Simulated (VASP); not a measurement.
# CdWO4 (P2/c) in VASP: single point with PBEsol

Aim: the single point of CdWO4 with PBEsol.

All numbers are computed with VASP 6.6.1; they aren't measurements. Logs are shortened: lines on timing, memory, paths and dates and some standing lists are left out, and cuts for length are marked.

### Step 1. The cell of the first run

The structure is monoclinic, space group P2/c (No. 13). Conventional cell: a = 5.040 Å, b = 5.870 Å, c = 5.084 Å, α = 90.00°, β = 91.48°, γ = 90.00°. Within 2.9 Å of Cd (site symmetry 2) lie 6 O at 2.20 to 2.43 Å. Within 2.4 Å of W (site symmetry 2) lie 6 O at 1.78 to 2.15 Å. Within 2.5 Å of O (site symmetry 1) lie 2 W at 1.92 to 2.15 Å and 1 Cd at 2.20 Å and 1 O at 2.39 Å. Within 2.5 Å of O (site symmetry 1) lie 1 W at 1.78 Å and 2 Cd at 2.28 to 2.43 Å.

### Step 2. Single point, PBEsol

INCAR reads:

```
SYSTEM = CdWO4
PREC = Accurate ; ENCUT = 520
EDIFF = 1E-6 ; ISMEAR = 0
SIGMA = 0.01 ; LREAL = .False.
LASPH = .True. ; NELM = 100
ALGO = Normal ; ISIF = 2
LWAVE = .False. ; LCHARG = .False.
GGA = PS ; NBANDS = 62
```

KPOINTS reads:

```
regular mesh
0
Gamma
  4 3 4
  0 0 0
```

POSCAR reads:

```
CdWO4
1.0
    5.0400000000      0.0000000000      0.0000000000
    0.0000000000      5.8701000000      0.0000000000
   -0.1309573182      0.0000000000      5.0824131071
Cd W O
2 2 8
Direct
    0.5000000000      0.6972900000      0.2500000000
    0.5000000000      0.3027100000      0.7500000000
    0.0000000000      0.1785500000      0.2500000000
    0.0000000000      0.8214500000      0.7500000000
    0.2018000000      0.0955000000      0.9504000000
    0.7982000000      0.0955000000      0.5496000000
    0.7982000000      0.9045000000      0.0496000000
    0.2018000000      0.9045000000      0.4504000000
    0.2420000000      0.3703000000      0.3839000000
    0.7580000000      0.3703000000      0.1161000000
    0.7580000000      0.6297000000      0.6161000000
    0.2420000000      0.6297000000      0.8839000000
```

Potentials or basis: VASP PAW PBE potentials, release 64 (Cd, W_sv, O).

On the command line:

```bash
cat potpaw_PBE.64/Cd/POTCAR potpaw_PBE.64/W_sv/POTCAR potpaw_PBE.64/O/POTCAR > POTCAR
mpirun -np 1 vasp_std > vasp.out
```

OUTCAR:

```text
SYSTEM = CdWO4
   PREC = Accurate
   ENCUT = 520
   EDIFF = 1E-6
   ISMEAR = 0
   LREAL = .False.
   LASPH = .True.
   NELM = 100
   ISIF = 2
   GGA = PS

 ion  position               nearest neighbor table
   1  0.500  0.697  0.250-   7 2.20   8 2.20  11 2.28  12 2.28   9 2.43  10 2.43   2 3.44   2 3.44
                             4 3.61   4 3.61
   2  0.500  0.303  0.750-   5 2.20   6 2.20   9 2.28  10 2.28  11 2.43  12 2.43   1 3.44   1 3.44
                             3 3.61   3 3.61
   3  0.000  0.179  0.250-   9 1.78  10 1.78   5 1.92   6 1.92   7 2.15   8 2.15   4 3.29   4 3.29
                             2 3.61   2 3.61
   4  0.000  0.821  0.750-  11 1.78  12 1.78   7 1.92   8 1.92   5 2.15   6 2.15   3 3.29   3 3.29
                             1 3.61   1 3.61
   5  0.202  0.096  0.950-   3 1.92   4 2.15   2 2.20
   6  0.798  0.096  0.550-   3 1.92   4 2.15   2 2.20
   7  0.798  0.904  0.050-   4 1.92   3 2.15   1 2.20
   8  0.202  0.904  0.450-   4 1.92   3 2.15   1 2.20
   9  0.242  0.370  0.384-   3 1.78   2 2.28   1 2.43
  10  0.758  0.370  0.116-   3 1.78   2 2.28   1 2.43
  11  0.758  0.630  0.616-   4 1.78   1 2.28   2 2.43
  12  0.242  0.630  0.884-   4 1.78   1 2.28   2 2.43

  LATTYP: Found a simple monoclinic cell.
 ALAT       =     5.0400000000
 B/A-ratio  =     1.1647023810
 C/A-ratio  =     1.0087500000
 COS(beta)  =    -0.0257582105

  Lattice vectors:

 A1 = (   5.0400000000,   0.0000000000,   0.0000000000)
 A2 = (   0.0000000000,   5.8701000000,   0.0000000000)
 A3 = (  -0.1309573182,   0.0000000000,   5.0824131071)

Analysis of symmetry for initial positions (statically):
=====================================================================
 Subroutine PRICEL returns:
 Original cell was already a primitive cell.

 Routine SETGRP: Setting up the symmetry group for a
 simple monoclinic supercell.

 Subroutine GETGRP returns: Found  4 space group operations
 (whereof  2 operations were pure point group operations)
 out of a pool of  4 trial point group operations.

The static configuration has the point symmetry S_2 .
 The point group associated with its full space group is C_2h.

Analysis of symmetry for dynamics (positions and initial velocities):
=====================================================================
 Subroutine PRICEL returns:
 Original cell was already a primitive cell.

 Routine SETGRP: Setting up the symmetry group for a
 simple monoclinic supercell.

 Subroutine GETGRP returns: Found  4 space group operations
 (whereof  2 operations were pure point group operations)
 out of a pool of  4 trial point group operations.

The dynamic configuration has the point symmetry S_2 .
 The point group associated with its full space group is C_2h.

 Subroutine INISYM returns: Found  4 space group operations
 (whereof  2 operations are pure point group operations),
 and found     1 'primitive' translations

----------------------------------------------------------------------------------------

                                     Primitive cell

  volume of cell :     150.3647

  direct lattice vectors                    reciprocal lattice vectors
     5.040000000  0.000000000  0.000000000     0.198412698  0.000000000  0.005112452
     0.000000000  5.870100000  0.000000000     0.000000000  0.170354849  0.000000000
    -0.130957318  0.000000000  5.082413107     0.000000000  0.000000000  0.196756930

  length of vectors
     5.040000000  5.870100000  5.084100000     0.198478553  0.170354849  0.196756930

  position of ions in fractional coordinates (direct lattice)
     0.500000000  0.697290000  0.250000000
     0.500000000  0.302710000  0.750000000
     0.000000000  0.178550000  0.250000000
     0.000000000  0.821450000  0.750000000
     0.201800000  0.095500000  0.950400000
     0.798200000  0.095500000  0.549600000
     0.798200000  0.904500000  0.049600000
     0.201800000  0.904500000  0.450400000
     0.242000000  0.370300000  0.383900000
     0.758000000  0.370300000  0.116100000
     0.758000000  0.629700000  0.616100000
     0.242000000  0.629700000  0.883900000

  ion indices of the primitive-cell ions
   primitive index   ion index
                 1           1
                 2           2
                 3           3
                 4           4
                 5           5
                 6           6
                 7           7
                 8           8
                 9           9
                10          10
                11          11
                12          12

----------------------------------------------------------------------------------------

 KPOINTS: regular mesh

Automatic generation of k-mesh.
 Grid dimensions read from file:
 generate k-points for:    4    3    4

 Generating k-lattice:

  Cartesian coordinates                     Fractional coordinates (reciprocal lattice)
     0.049603175  0.000000000  0.001278113     0.250000000  0.000000000  0.000000000
     0.000000000  0.056784950  0.000000000     0.000000000  0.333333333  0.000000000
     0.000000000  0.000000000  0.049189233     0.000000000  0.000000000  0.250000000

  Length of vectors
     0.049619638  0.056784950  0.049189233

  Shift w.r.t. Gamma in fractional coordinates (k-lattice)
     0.000000000  0.000000000  0.000000000

 Subroutine IBZKPT returns following result:
 ===========================================

 Found     20 irreducible k-points:

 Following reciprocal coordinates:
            Coordinates               Weight
  0.000000  0.000000  0.000000      1.000000
  0.250000  0.000000 -0.000000      2.000000
  0.500000  0.000000 -0.000000      1.000000
  0.000000  0.333333  0.000000      2.000000
  0.250000  0.333333 -0.000000      4.000000
  0.500000  0.333333 -0.000000      2.000000
[... 12 lines left out ...]
  0.250000  0.333333  0.500000      4.000000
  0.500000  0.333333  0.500000      2.000000
   k-points           NKPTS =     20   k-points in BZ     NKDIM =     20   number of bands    NBANDS=     62
   number of dos      NEDOS =    301   number of ions     NIONS =     12
   total plane-waves  NPLWV =  76800
   dimension x,y,z NGX =    40 NGY =   48 NGZ =   40
   dimension x,y,z NGXF=    80 NGYF=   96 NGZF=   80
   ions per type =               2   2   8
   NGX,Y,Z   is equivalent  to a cutoff of  13.19, 13.59, 13.08 a.u.
   NGXF,Y,Z  is equivalent  to a cutoff of  26.39, 27.19, 26.16 a.u.
 SYSTEM =  CdWO4
   PREC   = accura    normal or accurate (medium, high low for compatibility)
   ISTART =      0    job   : 0-new  1-cont  2-samecut
   ICHARG =      2    charge: 1-file 2-atom 10-const
   ISPIN  =      1    spin polarized calculation?
   LNONCOLLINEAR =      F non collinear calculations
   LSORBIT =      F    spin-orbit coupling
   LASPH  =      T    aspherical Exc in radial PAW
   ENCUT  =  520.0 eV  38.22 Ry    6.18 a.u.   9.37 10.91  9.45*2*pi/ulx,y,z
   NELM   =    100;   NELMIN=  2; NELMDL= -5     # of ELM steps
   EDIFF  = 0.1E-05   stopping-criterion for ELM
   LREAL  =      F    real-space projection
   EDIFFG = 0.1E-04   stopping-criterion for IOM
   NSW    =      0    number of steps for IOM
   IBRION =     -1    ionic relax: 0-MD 1-quasi-New 2-CG
   NFREE  =      0    steps in history (QN), initial steepest desc. (CG)
   ISIF   =      2    stress and relaxation
   ISYM   =      2    0-nonsym 1-usesym 2-fastsym
   POTIM  = 0.5000    time-step for ionic-motion
   TEBEG  =    0.0;   TEEND  =   0.0 temperature during run
   PSTRESS=    0.0 pullay stress
   NELECT =     100.0000    total number of electrons
   NUPDOWN=      -1.0000    fix difference up-down
   EMIN   =  10.00;   EMAX   =-10.00  energy-range for DOS
   EFERMI =   0.00;   METHOD = LEGACY
   ISMEAR =     0;   SIGMA  =   0.01  broadening in eV -4-tet -1-fermi 0-gaus
   EFERMI_NEDOS =   21; number of points for ismear=-14 and -15
   IALGO  =     38    algorithm
   IMIX   =      4    mixing-type and parameters
     AMIX     =   0.40;   BMIX     =  1.00
     AMIX_MAG =   1.60;   BMIX_MAG =  1.00
  volume/ion in A,a.u.               =      12.53        84.56
  Fermi-wavevector in a.u.,A,eV,Ry     =   1.428980  2.700381 27.782879  2.041984
  Thomas-Fermi vector in A             =   2.548983
   LORBIT       =      0    0 simple, 1 ext, 2 COOP (PROOUT), +10 PAW based schemes
   GGA     = PS    functional components
   LHFCALC =     F    Hartree Fock is set to
   AEXX    =    0.0000 exact exchange contribution
   IVDW    =     0    specifies the selected vdW correction
   LEPSILON=     F    determine dielectric tensor
   LRPA    =     F    only Hartree local field effects (RPA)
 non-spin polarized calculation
 Gauss-broadening in eV      SIGMA  =   0.01
  energy-cutoff  :      520.00
  volume of cell :      150.36
 maximum number of plane-waves:      4071
 NGX is ok and might be reduce to    40
   NGX = 19   NGY = 21   NGZ = 19

 number of electron     100.0000007 magnetization

 Free energy of the ion-electron system (eV)
  ---------------------------------------------------
  ext. energy  EPLUGINS =         0.00000000
  ---------------------------------------------------
  free energy    TOTEN  =       -94.10981014 eV

  energy without entropy =      -94.10981014  energy(sigma->0) =      -94.10981014

 E-fermi :   2.2666     XC(G=0): -11.2233

 val. band max:        2.0250742629   @ k =   0.0000   0.3333   0.2500
 cond. band min:       5.1210872360   @ k =   0.0000   0.3333   0.2500
 fundamental gap:      3.0960129732
 Fermi energy:         2.2665973175

 k-point     1 :       0.0000    0.0000    0.0000
  band No.  band energies     occupation
      1     -72.0292      2.00000
      2     -72.0233      2.00000
      3     -36.4158      2.00000
      4     -36.3889      2.00000
      5     -36.3843      2.00000
      6     -36.3049      2.00000
[... 1289 lines left out ...]
     61      10.5623      0.00000
     62      10.5623      0.00000

------------------------ aborting loop because EDIFF is reached ----------------------------------------

  FORCE on cell =-STRESS in cart. coord.  units (eV):
  Direction    XX          YY          ZZ          XY          YZ          ZX
  --------------------------------------------------------------------------------------
  -------------------------------------------------------------------------------------
  Total        2.1169584      1.9510170      0.8698780      0.0000000      0.0000000      0.6209368
  in kB       22.5567700     20.7886189      9.2687878      0.0000000      0.0000000      6.6162515
  external PRESSURE =      17.5380589 kB  Pullay stress =       0.0000000 kB

 VOLUME and BASIS-vectors are now :
 -----------------------------------------------------------------------------
  energy-cutoff  :      520.00
  volume of cell :      150.36
      direct lattice vectors                 reciprocal lattice vectors
     5.040000000  0.000000000  0.000000000     0.198412698  0.000000000  0.005112452
     0.000000000  5.870100000  0.000000000     0.000000000  0.170354849  0.000000000
    -0.130957318  0.000000000  5.082413107     0.000000000  0.000000000  0.196756930

 POSITION                                       TOTAL-FORCE (eV/Angst)
 -----------------------------------------------------------------------------------
      2.48726      4.09316      1.27060         0.000000     -0.141339     -0.000000
      2.42178      1.77694      3.81181         0.000000      0.141339     -0.000000
     -0.03274      1.04811      1.27060         0.000000     -0.779747     -0.000000
     -0.09822      4.82199      3.81181         0.000000      0.779747     -0.000000
      0.89261      0.56059      4.83033         0.045959     -0.031346     -0.145125
      3.95095      0.56059      2.79329        -0.045959     -0.031346      0.145125
      4.01643      5.30951      0.25209        -0.045959      0.031346      0.145125
      0.95809      5.30951      2.28912         0.045959      0.031346     -0.145125
      1.16941      2.17370      1.95114         0.468252      0.446029      0.275992
      3.80512      2.17370      0.59007        -0.468252      0.446029     -0.275992
      3.73964      3.69640      3.13127        -0.468252     -0.446029     -0.275992
      1.10393      3.69640      4.49234         0.468252     -0.446029      0.275992
 -----------------------------------------------------------------------------------
    total drift:                                0.000000     -0.000000      0.000000

  FREE ENERGIE OF THE ION-ELECTRON SYSTEM (eV)
  ---------------------------------------------------
  free  energy   TOTEN  =       -94.1098101366 eV

  energy  without entropy=      -94.1098101366  energy(sigma->0) =      -94.10981014
```

Wall time 4.6 min (1 thread of AMD EPYC 7R43 (Zen 3), shared host); peak memory 0.3 GiB.

Results:

```
Free energy            : -94.1098 eV
Pressure               : 1.8 GPa
Largest force          : 0.780 eV/Å
Band gap on the k mesh : 3.10 eV
```

Forces in eV/Å, atoms in the order of the input:
```
Cd   0.000 -0.141  0.000
Cd   0.000  0.141  0.000
W    0.000 -0.780  0.000
W    0.000  0.780  0.000
O    0.046 -0.031 -0.145
O   -0.046 -0.031  0.145
O   -0.046  0.031  0.145
O    0.046  0.031 -0.145
O    0.468  0.446  0.276
O   -0.468  0.446 -0.276
O   -0.468 -0.446 -0.276
O    0.468 -0.446  0.276
```

Stress tensor (GPa, compression positive):
```
2.26 0.00 0.66
0.00 2.08 0.00
0.66 0.00 0.93
```

Caveat: the PAW data sets were made with another functional, which shifts forces and pressure a little; spin-orbit coupling is left out, which moves the levels of the heavy elements. A k mesh can miss the band edges.
